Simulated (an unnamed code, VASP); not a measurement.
# RbBr: VASP beside the unnamed code

Wanted: the spread between two codes on one cell, functional and k mesh. The structure shown is the end of the unnamed-code relaxation below.

Main program and level: unnamed code; plane waves, with VASP 6.6.1 beside it; HSE06.

## 1. Set-up

It takes space group Fm-3m (No. 225, cubic). The conventional cell has a = 6.975 Å, b = 6.975 Å, c = 6.975 Å, α = 90.00°, β = 90.00°, γ = 90.00°. Nearest to Rb lie 6 Br at 3.49 Å. Br has 6 Rb at 3.49 Å nearest. Farther neighbours and most contacts between anions are not listed.

## 2. The unnamed code: relaxation, HSE06

The unnamed code runs on its default PAW (the set named soft_2) files.

This run makes the geometry at which the two programs are then compared.

input.yaml reads:

```yaml
crystal:
  lattice:
    - [0.0, 3.5086792135, 3.5086792135]
    - [3.5086792135, 0.0, 3.5086792135]
    - [3.5086792135, 3.5086792135, 0.0]
  atoms:
    - { symbol: Rb, position: [0.0, 0.0, 0.0] }
    - { symbol: Br, position: [0.5, 0.5, 0.5] }
kpoints:
  mp_grid: { grid: [4, 4, 4] }
hamiltonian:
  xc: hse06
scf:
  occupations: { method: fixed }
output:
  forces: true
  stress: true
  eigenvalues: true
relax:
  adjacent_minimum: "off"
  f_tol: 0.001
  max_steps: 60
  cell: { stress_tol: 0.01 }
```

Launch:

```console
$ dft run input.yaml --threads 8 --pin off --max-ram 15360MiB --backend cpu --events-out ev --progress --plain --runs-dir out
```

Numbers of over 12 decimals in the logs are rounded to 6 here.

The program printed:

```text
Engine: dft, x86_64-unknown-linux-gnu
Pseudopotentials: kind: paw
Pseudopotential: Rb, paw, valence charge 9, recommended cutoff 420 eV (normal), Rb.paw
Pseudopotential: Br, paw, valence charge 7, recommended cutoff 420 eV (normal), Br.paw
Functional definition: HSE06
  parameter a = 0.25
  parameter omega = 0.11/bohr
  exchange = pbe_x - a*pbe_x_sr(omega) + a*exact_x_sr(omega)
  correlation = pbe_c
davidson cushion auto → on  (no smearing: the cushion is to keep the highest requested band from converging to the state above it; pin scf.eigensolver.cushion to override)
Crystal: 2 atoms, lattice volume = 86.390 Å³
Basis set: ecut = 420 eV, 1687 PW (Γ), exchange–correlation on 72×72×72 points (8 copies of the dense FFT grid, shifted against one another)
Bands: 12, of which v1, the nominal top of the filled ones, is band 8 counted from 1 (7 counted from 0)
Symmetry: 48 space group operations
Space group: Fm-3m (ITA 225), of the structure as read, at distance tolerance 4.4e-5 Å
k-points: 8 of 64
Non-local potential: Rb, projectors of the file, l = 0: 3, l = 1: 2, l = 2: 2
Non-local potential: Br, projectors of the file, l = 0: 2, l = 1: 2, l = 2: 2
PAW form: soft (Blöchl's): semilocal exchange-correlation on the pseudo side does not see the compensation charge
PAW frozen core: Rb, regenerated for the run's functional, and the local potential with it (the file was generated under x = pbe(κ = 0.804, μ = 0.219515), c = pbe(β = 0.066725))
PAW frozen core: Br, regenerated for the run's functional, and the local potential with it (the file was generated under x = pbe(κ = 0.804, μ = 0.219515), c = pbe(β = 0.066725))
PAW one-centre angular grid: Rb, 110 points (default); XC on 64 Gauss nodes
PAW one-centre angular grid: Br, 110 points (default); XC on 64 Gauss nodes
Initial density: superposition of atomic densities (neutral atoms: chi_scale 0, normalization atom), corrected by the library's trained network
Initial wavefunctions: pseudopotential atomic-orbital guess
Functional: x = pbe(κ = 0.804, μ = 0.219515), c = pbe(β = 0.066725), warm-up for x = pbe(κ = 0.804, μ = 0.219515) + 0.25 (exact − pbe) at short range (hse, ω = 0.207870 Å⁻¹), c = pbe(β = 0.066725); HSE06 as pw.x's `hse` composes it (authors' and Libxc's form: `xc: wpbeh`)
SCF iter   1: F=—  HF=-6054.067181 eV  |F-HF|=—  |Δ(HF+E_count)|=         —  Δρ=1.33e-3  dr2=2.30e-3  ethr=1.77e-3  ⟨swp⟩=10.5  Hψ=512  notcnv=0
preconditioner: auto → none  [insulator: Δε(μ)=4.158 eV  Ē_g=13.175 eV  n_scr=14 (ndim 8)  ℏωp=14.9 eV  f_vac=0.093]
iter 2 solved again at ethr=4.08e-7 eV; its pass at ethr=1.44e-5 eV (dr2=6.52e-5 eV) is discarded
SCF iter   2: F=-6054.066685 eV  HF=-6054.066702 eV  |F-HF|=1.76e-5  |Δ(HF+E_count)|=   4.79e-4  Δρ=3.04e-4  dr2=6.55e-5  ethr=4.08e-7  ⟨swp⟩=3.6  Hψ=603  notcnv=0  defer=3
SCF 1 stopped early in 2 iterations: F = -6054.066685 eV  dr2 = 6.55e-5
  greatest PAW one-centre occupation: 0.973 electrons in one spin orbital (limit 2), on the Rb atom at site 0 (counted from 0), in its partial waves of l = 0
Initial density: handed on by an earlier stage of this run
Initial wavefunctions: those handed on with the density
Functional: x = pbe(κ = 0.804, μ = 0.219515) + 0.25 (exact − pbe) at short range (hse, ω = 0.207870 Å⁻¹), c = pbe(β = 0.066725); HSE06 as pw.x's `hse` composes it (authors' and Libxc's form: `xc: wpbeh`)
Exchange kernel: α = 0.2500, screened, ω = 0.2079 Å⁻¹, Wigner–Seitz truncation, v(0) = 1043.7992 eV·Å³, q-mesh 4×4×4, nearest image of the exchange supercell L = 19.85 Å, pair-density grid 18×18×18, without the augmentation charges, whose exchange is taken in its separable form by FFT convolution over the k-point mesh (sized by the pseudopotential files, 30×30×30 at the most), smooth part of the exact exchange by density-matrix convolution
Frozen-core exchange: fock
SCF iter   1: F=—  HF=-6058.568050 eV  |F-HF|=—  |Δ(HF+E_count)|=         —  Δρ=2.46e-3  dr2=5.14e-3  ethr=4.09e-6  ⟨swp⟩=7.1  Hψ=502  notcnv=0
preconditioner: auto → none  [insulator: Δε(μ)=5.361 eV  Ē_g=14.830 eV  n_scr=14 (ndim 8)  ℏωp=14.9 eV  f_vac=0.092]
SCF iter   2: F=—  HF=-6058.566451 eV  |F-HF|=—  |Δ(HF+E_count)|=   1.60e-3  Δρ=1.09e-3  dr2=7.25e-4  ethr=4.09e-6  ⟨swp⟩=4.0  Hψ=301  notcnv=0
SCF iter   3: F=—  HF=-6058.567943 eV  |F-HF|=—  |Δ(HF+E_count)|=   1.49e-3  Δρ=4.01e-4  dr2=1.70e-4  ethr=3.56e-6  ⟨swp⟩=3.2  Hψ=267  notcnv=0
SCF iter   4: F=—  HF=-6058.567890 eV  |F-HF|=—  |Δ(HF+E_count)|=   5.30e-5  Δρ=3.62e-5  dr2=2.72e-6  ethr=1.02e-6  ⟨swp⟩=3.0  Hψ=251  notcnv=0
SCF iter   5: F=-6058.567903 eV  HF=-6058.567903 eV  |F-HF|=2.68e-7  |Δ(HF+E_count)|=   1.31e-5  Δρ=1.91e-5  dr2=6.78e-7  ethr=9.48e-9  ⟨swp⟩=4.4  Hψ=346  notcnv=0
SCF 2 stopped early in 5 iterations: F = -6058.567903 eV  dr2 = 6.78e-7
[...]
preconditioner: auto → none  [insulator: Δε(μ)=5.382 eV  Ē_g=14.869 eV  n_scr=14 (ndim 8)  ℏωp=15.1 eV  f_vac=0.094]
SCF iter   2: F=—  HF=-6058.569447 eV  |F-HF|=—  |Δ(HF+E_count)|=   9.18e-8  Δρ=6.17e-6  dr2=1.51e-8  ethr=1.65e-9  ⟨swp⟩=3.1  Hψ=278  notcnv=0
SCF iter   3: F=—  HF=-6058.569447 eV  |F-HF|=—  |Δ(HF+E_count)|=   3.18e-8  Δρ=1.02e-6  dr2=4.92e-10  ethr=7.06e-11  ⟨swp⟩=4.4  Hψ=317  notcnv=0  defer=1
[...]
Frozen-core exchange: fock
[...]
SCF iter   1: F=—  HF=-6058.569150 eV  |F-HF|=—  |Δ(HF+E_count)|=         —  Δρ=2.19e-5  dr2=5.80e-8  ethr=2.47e-10  ⟨swp⟩=14.6  Hψ=927  notcnv=0
preconditioner: auto → none  [insulator: Δε(μ)=5.864 eV  Ē_g=15.272 eV  n_scr=14 (ndim 8)  ℏωp=15.1 eV  f_vac=0.094]
SCF iter   2: F=—  HF=-6058.569151 eV  |F-HF|=—  |Δ(HF+E_count)|=   2.20e-7  Δρ=1.11e-5  dr2=1.85e-8  ethr=2.47e-10  ⟨swp⟩=3.0  Hψ=280  notcnv=0
iter 3 solved again at ethr=1.51e-12 eV; its pass at ethr=8.24e-11 eV (dr2=2.42e-10 eV) is discarded
SCF iter   3: F=—  HF=-6058.569151 eV  |F-HF|=—  |Δ(HF+E_count)|=   7.97e-8  Δρ=4.33e-7  dr2=2.67e-10  ethr=1.51e-12  ⟨swp⟩=3.1  Hψ=533  notcnv=0
SCF iter   4: F=—  HF=-6058.569151 eV  |F-HF|=—  |Δ(HF+E_count)|=  7.72e-10  Δρ=1.44e-7  dr2=7.32e-12  ethr=1.40e-12  ⟨swp⟩=4.0  Hψ=318  notcnv=0  defer=30
SCF iter   5: F=—  HF=-6058.569151 eV  |F-HF|=—  |Δ(HF+E_count)|=  1.73e-11  Δρ=4.14e-8  dr2=2.13e-12  ethr=1.00e-12  ⟨swp⟩=11.5  Hψ=464  notcnv=0
SCF iter   6: F=—  HF=-6058.569151 eV  |F-HF|=—  |Δ(HF+E_count)|=  1.55e-11  Δρ=3.59e-8  dr2=2.36e-12  ethr=1.00e-12  ⟨swp⟩=11.5  Hψ=468  notcnv=0
SCF iter   7: F=-6058.569151 eV  HF=-6058.569151 eV  |F-HF|=3.73e-11  |Δ(HF+E_count)|=  1.82e-12  Δρ=5.44e-9  dr2=5.45e-14  ethr=1.00e-12  ⟨swp⟩=2.0  Hψ=224  notcnv=0
SCF 11 converged in 7 iterations: F = -6058.569151 eV  dr2 = 5.45e-14
hybrid outer 1: dexx = +4.093e-9 eV, tail = 5.96e-11 eV
Exchange kernel: α = 0.2500, screened, ω = 0.2079 Å⁻¹, Wigner–Seitz truncation, v(0) = 1043.5949 eV·Å³, q-mesh 4×4×4, nearest image of the exchange supercell L = 19.73 Å, pair-density grid 18×18×18, without the augmentation charges, whose exchange is taken in its separable form by FFT convolution over the k-point mesh (sized by the pseudopotential files, 27×27×27 at the most), smooth part of the exact exchange by density-matrix convolution
Frozen-core exchange: fock
SCF iter   1: F=—  HF=-6058.569151 eV  |F-HF|=—  |Δ(HF+E_count)|=         —  Δρ=7.66e-8  dr2=1.95e-12  ethr=1.86e-12  ⟨swp⟩=11.1  Hψ=498  notcnv=0
preconditioner: auto → none  [insulator: Δε(μ)=5.382 eV  Ē_g=14.871 eV  n_scr=14 (ndim 8)  ℏωp=15.1 eV  f_vac=0.094]
SCF iter   2: F=-6058.569151 eV  HF=-6058.569151 eV  |F-HF|=0.00e0  |Δ(HF+E_count)|=    0.00e0  Δρ=3.78e-8  dr2=3.63e-13  ethr=1.00e-12  ⟨swp⟩=2.0  Hψ=224  notcnv=0
SCF 12 converged in 2 iterations: F = -6058.569151 eV  dr2 = 3.63e-13
  Residual-converged pass: ⟨swp⟩=4.0  Hψ=286  notcnv=0  max |occ|·‖R‖ = 9.9e-9 eV (tolerance 1.0e-8 eV)  dr2=3.61e-13  dr2_onsite=5.50e-14  max |Δocc| = 0.0e0
hybrid outer 2: dexx = +9.379e-13 eV, tail = 8.60e-13 eV, Δε = 1.15e-6 eV (about 1.15e-7 eV left of the loop's levels)
the search or the solves at the SCF's close seem to have found levels that the self-consistency loop had missed (the run counts 1). By its estimate they hold under 1e-12 electrons; where the run keeps them, the occupations were computed again with them
relax step   4: F+E_penalty+E_count = -6058.56915065 eV  Δ(F+E_penalty+E_count) = +2.966e-4 eV  max|allowed force component| = 1.183e-30 eV/Å  Δτ_max = 0.0000 Å  P = +0.005 GPa  Ω = 84.819 Å³  stress off target by 4.96e-3 GPa  SCF on the basis re-selected at this cell (its energy is not comparable with the rows above)  (9 SCF iters)
basis re-selected at this cell: Δ(F+E_penalty+E_count) = +2.966e-4 eV, ΔP = -0.000 GPa vs the last step (what re-selecting the basis moved, of the pressure what is left beyond the Pulay correction that the steps carried, after the strain that the cell walked since its last selection, with what the two solves' SCF thresholds leave and, on support functions, any second-order correction that the steps lacked; it is no m [...]
hybrid SCF converged: 2 outer / 9 inner (+0 warm-up), last move |dexx| = 9.38e-13 eV, tail = 8.60e-13 eV
Stability not checked: this state was not tested for a lower state beside it, because the functional holds exact exchange (a hybrid, or Hartree-Fock), whose exchange loop this test does not read (fock_operator; see scf.lower_state_search)
Free energy (F): -6058.569151 eV
Frozen-core exchange: fock
Harris-Foulkes:  -6058.569151 eV  (|F-HF|=0.00e0)
Internal energy: -6058.569151 eV  (E = F + TS)
E sigma→0 (E₀):  -6058.569151 eV
Fermi energy:    0.020511 eV
--- Per-component energies (eV) ---
  E_band       = -135.556333
  E_kinetic    = 326.699376
  E_local      = -818.531474  (includes V_loc(G=0)·N_el)
  E_nonlocal   = 242.319640
  E_hartree    = 213.592925
  E_xc         = -314.008069
  E_vxc        = -193.494252  (∫ρ·V_xc dr)
  E_exx        = -33.275097  (= α·E_x^exact, valence–valence)
  E_paw        = -4917.611668  (= ΣΔE_a)
  E_vpaw       = -53.185279  (= ΣTr[D̂ρ^β])
  E_aug_tail   = -0.000001  (compensation charges beyond the density's cutoff)
  E_ewald      = -757.022463
  E_core_change = -0.732320  (= ΣΔE_core)
  E_smearing   = -0.000000  (= −TS)
  E_closure    = -0.000000  (closes the sum)
  Σ components = -6058.569151   (vs F -6058.569151, Δ=0.00e0)
--- Forces (eV/Å), atoms counted from 1 ---
  atom   1  Rb     0.00000000    -0.00000000    -0.00000000
  atom   2  Br     0.00000000    -0.00000000     0.00000000
  max |Σ_I F_I| component: 3.94e-30 eV/Å
--- Stress (GPa, compression-positive) ---
        0.004956      -0.000000      -0.000000
       -0.000000       0.004956      -0.000000
       -0.000000      -0.000000       0.004956
  P = ⅓ Tr σ = 0.0050 GPa (0.050 kbar)
--- Band table (eV; the first three rows and the last of 8) ---
  k-point 0: bands = [... 4 lower, -9.1105, 0.0205, 0.0205, 0.0205, 5.4027, 8.5296, 8.5296, 8.5296]
  k-point 1: bands = [... 4 lower, -9.0868, -0.4947, -0.1453, -0.1453, 6.6288, 8.3203, 9.2465, 9.2465]
  k-point 2: bands = [... 4 lower, -9.0633, -0.9091, -0.3004, -0.3004, 7.8336, 8.7931, 10.7512, 10.7512]
  k-point 7: bands = [... 4 lower, -9.0915, -0.4377, -0.3297, -0.3297, 8.2270, 8.2270, 9.3710, 9.8030]
--- Relaxed structure (3 steps of the walk, 3 accepted, 1 SCFs on fresh bases) ---
  F+E_penalty+E_count = -6058.56915065 eV   max|allowed force component| = 1.183e-30 eV/Å   (the final SCF, on the basis selected at the relaxed cell)
  cell:  # Å, volume = 84.8189 Å³
    - [0, 3.487285, 3.487285]
    - [3.487285, 0, 3.487285]
    - [3.487285, 3.487285, 0]
  atoms:
    - { symbol: Rb, position: [0, 0, 0] }
    - { symbol: Br, position: [0.5, 0.5, 0.5] }
```

The job ended after 12 s (8 threads of Intel Xeon at 2.60GHz (Ice Lake), shared host; peak memory 0.95 GiB).

[end of part 1 of 2]

[Lines on the potential files, build, host, timing and source positions are cut from VASP's logs without a mark.]

[Logs are printed without paths, hosts, clocks, repeated set-up lines and the standing remarks that a program may print on its own settings, such as how far it seeks lower states.]

[Hosts, paths, dates, database ids (printed as entryN), source tags and the programs' standing remarks are cut or masked in the printed files.]

[VASP runs that did not converge can be left out without a line of their own.]
